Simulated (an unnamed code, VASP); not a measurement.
# Cross-check of HfS2 between VASP and the unnamed code, part 2 of 2

One calculation is typed for both programs; each brings its own data sets. How far apart do they land? The cell is taken from a series of runs on this material, whose earlier steps may have relaxed, scaled, displaced or heated it; both programs get it as it stands.

VASP 6.6.1 and the unnamed code.

So far: The structure; VASP: zone-centre phonons, PBE with D3(BJ).

## Step 3: unnamed code: zone-centre phonons, PBE with D3(BJ)

Level of this step: the unnamed code beside VASP: Kohn-Sham DFT, plane waves, PBE with D3(BJ) (unnamed code).

The unnamed code runs on its PAW soft_1 files.

The same cell, functional, mesh and smearing now go to the unnamed code, which takes its cutoff from its data sets.

The input, input.yaml:

```yaml
crystal:
  lattice:
    - [3.6060425557, 0.0, 0.0]
    - [-1.8030212779, 3.1229244604, 0.0]
    - [0.0, 0.0, 5.7679269641]
  atoms:
    - { symbol: S, position: [0.6666666667, 0.3333333333, 0.7474483253] }
    - { symbol: S, position: [0.3333333333, 0.6666666667, 0.2525516747] }
    - { symbol: Hf, position: [0.0, 0.0, 0.0] }
total_charge: 0.006495
kpoints:
  mp_grid: { grid: [26, 26, 12] }
hamiltonian:
  xc: pbe
  dispersion: d3bj
  pseudopotentials: { kind: paw, paw: { folder: soft_1 } }
scf:
  occupations: { method: fermi_dirac, width: 0.03 }
output:
  eigenvalues: true
phonons:
  method: dfpt
```

Command:

```sh
dft run input.yaml --threads 4 --pin off --max-ram 16384MiB --backend cpu --events-out ev --progress --plain --runs-dir out
```

Numbers of over 12 decimals in the logs are rounded to 6 here.

Log:

```text
Engine: dft, aarch64-unknown-linux-gnu
Pseudopotentials: kind: paw
Pseudopotential: S, paw, valence charge 6, recommended cutoff 420 eV (normal), soft_1/S.paw
Pseudopotential: Hf, paw, valence charge 26, recommended cutoff 420 eV (normal), soft_1/Hf.paw
Functional definition: PBE
  parameter kappa = 0.804
  parameter beta = 0.066725
  exchange = pbe_x(kappa = kappa, mu = beta*pi^2/3)
  correlation = pbe_c(beta = beta)
Crystal: 3 atoms, lattice volume = 64.955 Å³
Basis set: ecut = 420 eV, 1243 PW (Γ), exchange–correlation on 50×50×80 points (8 copies of the dense FFT grid, shifted against one another)
Bands: 23, of which v1, the nominal top of the filled ones, is band 19 counted from 1 (18 counted from 0)
Symmetry: 12 space group operations
k-points: 2121 of 8112 (irreducible under 2 space group operations, time reversal used)
Non-local potential: S, projectors of the file, l = 0: 2, l = 1: 2, l = 2: 1
Non-local potential: Hf, projectors of the file, l = 0: 3, l = 1: 2, l = 2: 2, l = 3: 3
PAW form: soft (Blöchl's): semilocal exchange-correlation on the pseudo side does not see the compensation charge
PAW one-centre angular grid: S, 110 points (default); XC on 64 Gauss nodes
PAW one-centre angular grid: Hf, 590 points (default); XC on 64 Gauss nodes
Initial density: superposition of atomic densities (chi_scale 0.1, normalization cell, long waves kept (reshape's long-wave potential 0.06 eV rms))
Initial wavefunctions: pseudopotential atomic-orbital guess
Functional: x = pbe(κ = 0.804, μ = 0.219515), c = pbe(β = 0.066725)
SCF iter   1: F=—  HF=-17533.683057 eV  |F-HF|=—  |Δ(HF+E_count)|=         —  Δρ=6.24e-2  dr2=7.52e0  ethr=3.10e-3  ⟨swp⟩=6.1  Hψ=231686  notcnv=0
preconditioner: auto → Resta (q_TF=auto, 2.495 Å⁻¹)  ε∞=5.1  [insulator: Δε(μ)=0.254 eV  Ē_g=12.409 eV  σ=0.030 eV  W_gap=0.50  n_scr=22 (ndim 8)  ℏωp=25.2 eV  f_vac=0.015  D(μ)=0.14/eV (n_scr^D=0)  ε∞_Penn≈5.1]
SCF iter   2: F=—  HF=-17532.263699 eV  |F-HF|=—  |Δ(HF+E_count)|=    1.42e0  Δρ=2.45e-2  dr2=6.41e-1  ethr=3.10e-3  ⟨swp⟩=3.1  Hψ=115385  notcnv=0
preconditioner: auto → Kerker (q_TF=auto, 2.495 Å⁻¹)  [metal: Δε(μ)=0.006 eV  Ē_g=11.832 eV  σ=0.030 eV  W_gap=0.05  n_scr=22 (ndim 8)  ℏωp=25.2 eV  f_vac=0.014  D(μ)=0.13/eV (n_scr^D=0)]
SCF iter   3: F=—  HF=-17532.104368 eV  |F-HF|=—  |Δ(HF+E_count)|=   1.59e-1  Δρ=1.34e-2  dr2=1.95e-1  ethr=1.69e-3  ⟨swp⟩=2.0  Hψ=88890  notcnv=0
SCF iter   4: F=—  HF=-17532.066198 eV  |F-HF|=—  |Δ(HF+E_count)|=   3.82e-2  Δρ=6.88e-3  dr2=4.28e-2  ethr=5.14e-4  ⟨swp⟩=2.7  Hψ=98961  notcnv=0
SCF iter   5: F=—  HF=-17532.063550 eV  |F-HF|=—  |Δ(HF+E_count)|=   2.65e-3  Δρ=2.47e-3  dr2=6.10e-3  ethr=1.13e-4  ⟨swp⟩=2.0  Hψ=88831  notcnv=0
SCF iter   6: F=—  HF=-17532.065595 eV  |F-HF|=—  |Δ(HF+E_count)|=   2.04e-3  Δρ=8.22e-4  dr2=8.70e-4  ethr=1.61e-5  ⟨swp⟩=2.0  Hψ=88675  notcnv=0
SCF iter   7: F=—  HF=-17532.066255 eV  |F-HF|=—  |Δ(HF+E_count)|=   6.60e-4  Δρ=2.32e-4  dr2=4.57e-5  ethr=2.29e-6  ⟨swp⟩=2.0  Hψ=90599  notcnv=0
SCF iter   8: F=—  HF=-17532.066328 eV  |F-HF|=—  |Δ(HF+E_count)|=   7.30e-5  Δρ=7.84e-5  dr2=5.18e-6  ethr=1.20e-7  ⟨swp⟩=2.0  Hψ=89090  notcnv=0
SCF iter   9: F=—  HF=-17532.066336 eV  |F-HF|=—  |Δ(HF+E_count)|=   7.82e-6  Δρ=2.92e-5  dr2=6.91e-7  ethr=1.36e-8  ⟨swp⟩=2.0  Hψ=80426  notcnv=0
SCF iter  10: F=—  HF=-17532.066337 eV  |F-HF|=—  |Δ(HF+E_count)|=   1.34e-6  Δρ=9.20e-6  dr2=7.81e-8  ethr=1.82e-9  ⟨swp⟩=2.0  Hψ=80327  notcnv=0
SCF iter  11: F=—  HF=-17532.066337 eV  |F-HF|=—  |Δ(HF+E_count)|=   8.08e-8  Δρ=2.35e-6  dr2=5.52e-9  ethr=2.06e-10  ⟨swp⟩=2.1  Hψ=85038  notcnv=0
SCF iter  12: F=—  HF=-17532.066337 eV  |F-HF|=—  |Δ(HF+E_count)|=   2.96e-9  Δρ=6.56e-7  dr2=3.41e-10  ethr=1.45e-11  ⟨swp⟩=2.0  Hψ=80497  notcnv=0
SCF iter  13: F=—  HF=-17532.066337 eV  |F-HF|=—  |Δ(HF+E_count)|=  3.13e-10  Δρ=2.18e-7  dr2=5.46e-11  ethr=1.00e-12  ⟨swp⟩=2.6  Hψ=83971  notcnv=0
SCF iter  14: F=-17532.066337 eV  HF=-17532.066337 eV  |F-HF|=0.00e0  |Δ(HF+E_count)|=  7.28e-12  Δρ=5.89e-8  dr2=2.73e-12  ethr=1.00e-12  ⟨swp⟩=7.4  Hψ=256260  notcnv=0
the search or the solves at the SCF's close seem to have found levels that the self-consistency loop had missed (the run counts 9). By its estimate they hold under 1e-12 electrons; where the run keeps them, the occupations were computed again with them
SCF 1 converged in 14 iterations: F = -17532.066337 eV  dr2 = 2.73e-12
  greatest PAW one-centre occupation: 0.999 electrons in one spin orbital (limit 2), on the Hf atom at site 2 (counted from 0), in its partial waves of l = 0
DFPT response loops at Γ: preconditioner auto → Kerker (q_TF=auto, 2.495 Å⁻¹) (partly filled bands, converged f_vac=0.046); β = 1.00, the filter's whole step (`scf.mixing.beta` (0.50) is not read by the response loops under this deck's `scf.mixing.preconditioner`; to damp them name `kerker` or `kerker_dos`, under which they read `scf.mixing.beta`, and type it under 1.00, their step now; both keys bind the ground state too); Broyden in place of MSR1
SCF converged after 14 iterations
Free energy (F): -17532.066337 eV
Harris-Foulkes:  -17532.066337 eV  (|F-HF|=0.00e0)
Internal energy: -17532.065988 eV  (E = F + TS)
E sigma→0 (E₀):  -17532.066163 eV
Entropy (-TS):   -0.000350 eV (-0.117 meV/atom)
Fermi energy:    9.034929 eV
--- Per-component energies (eV) ---
  E_band       = -213.604188
  E_kinetic    = 616.915244
  E_local      = -9287.897880  (includes V_loc(G=0)·N_el)
  E_nonlocal   = 130.091787
  E_hartree    = 4413.127180
  E_xc         = -444.189714
  E_vxc        = -419.975100  (∫ρ·V_xc dr)
  E_paw        = -8914.882286  (= ΣΔE_a)
  E_vpaw       = -78.992623  (= ΣTr[D̂ρ^β])
  E_aug_tail   = 0.000081  (compensation charges beyond the density's cutoff)
  E_ewald      = -4044.207855
  E_disp       = -1.022545  (pairwise vdW)
  E_smearing   = -0.000350  (= −TS)
  E_closure    = -0.000000  (closes the sum)
  E_deformation_potential = 0.103371  (in the stress; not in F)
  Σ components = -17532.066337   (vs F -17532.066337, Δ=0.00e0)
--- Band table (eV; the first three rows and the last of 2121) ---
  k-point 0: bands = [... 15 lower, 6.1560, 8.8849, 8.8849, 9.0608, 10.9155, 10.9155, 11.4664, 14.2186]
  k-point 1: bands = [... 15 lower, 6.1596, 8.8725, 8.8725, 8.9198, 10.9118, 10.9118, 11.5115, 14.2516]
  k-point 2: bands = [... 15 lower, 6.1694, 8.5567, 8.8389, 8.8389, 10.9015, 10.9015, 11.6043, 14.3440]
  k-point 2120: bands = [... 15 lower, 5.8962, 6.3669, 6.7020, 7.5369, 11.4016, 12.1571, 13.0122, 14.1956]
--- Phonons (Γ-DFPT): 4 representative perturbations + reference, on 2121 of 8112 k-points (Σ response iterations 14) ---
  k mesh reduced under 2 symmetry operations, with k and −k counted as one. Each operation leaves every solved perturbation unchanged. A smaller set is not used because it would not reduce the number of displacements times k-points to solve
  ASR residual: 5.534e-5 → 0.000e0 eV/Å²; symmetrization residual: 4.473e-5 eV/Å²
  pairwise dispersion correction: d3bj (s6 = 1.0, s8 = 0.7875, a1 = 0.4289, a2_bohr = 4.4407), with the weights of each atom's references fixed at the reference crystal's, and the forces and stress that the weights' published response gives there kept as a pressure on the atom's counted neighbours (hamiltonian.dispersion)
  ASR residual per site (eV/Å²): 2.20e-5 2.20e-5 5.53e-5
  Γ frequencies (cm⁻¹): 0.00 0.00 0.00 151.66 151.66 256.72 256.72 304.76 330.79
  non-analytic LO–TO correction: not included (Born effective charges unavailable; polar crystals: no LO–TO splitting at Γ)
```

Elapsed: 7 min, on 4 threads of Arm Neoverse V1, shared host; peak memory 7.9 GiB.

The column dr2 measures how far the density is from self-consistency, as an energy; F and HF (Harris–Foulkes) agree once it is small.

## Step 4: Differences

Known differences besides the potentials themselves: the cutoff is 420 eV in the unnamed code and 500 eV in VASP; the unnamed code takes the dispersion share of the force constants at frozen C6 weights, VASP differentiates the full forces; VASP uses finite displacements, the unnamed code perturbation theory. Total energies have different zeros and are not compared.

Compared:

```csv
quantity,unnamed code,VASP,difference
optical mode 1 to 2 (cm⁻¹),151.7,149.6,+1.41 %
optical mode 3 to 4 (cm⁻¹),256.7,255.8,+0.35 %
optical mode 5 (cm⁻¹),304.8,305.1,-0.10 %
optical mode 6 (cm⁻¹),330.8,330.8,-0.01 %
```

Modes are paired by rising frequency, not by their patterns, so a pair may set unlike modes beside each other; they are those without the splitting of longitudinal modes. The cell carries a charge of +0.006495 e against a uniform background, so its pressure also hangs on how the neutralising background is counted, and in a defect's cell a gap may be the spacing between its levels.

## Step 5: Results

```json
{
  "r.m.s. difference of the optical zone-centre modes, each program's sorted by frequency (zone-centre phonons, PBE with D3(BJ))": "1.3 cm⁻¹",
  "difference in optical mode 1 to 2 (zone-centre phonons, PBE with D3(BJ))": "+1.4 %"
}
```

**Reading.** The r.m.s. difference of the optical zone-centre modes, each program's sorted by frequency is 1.3 cm⁻¹ (zone-centre phonons, PBE with D3(BJ)). The data sets hold unlike numbers of valence electrons (37.9935 in the unnamed code and 21.9935 in VASP), so part of the differences may come from the potentials. Among the rows given in per cent, the largest difference of the zone-centre phonons, PBE with D3(BJ) pair is in optical mode 1 to 2, +1.4 %. Such differences can come from data sets, numerical settings and the points named under the comparisons, not from the functional's error against experiment.

[Lines on the potential files, build, host, timing and source positions are cut from VASP's logs without a mark.]

[Logs are printed without paths, hosts, clocks, repeated set-up lines and the standing remarks that a program may print on its own settings, such as how far it seeks lower states.]

[Hosts, paths, dates, database ids (printed as entryN), source tags and the programs' standing remarks are cut or masked in the printed files.]

[VASP runs that did not converge can be left out without a line of their own.]
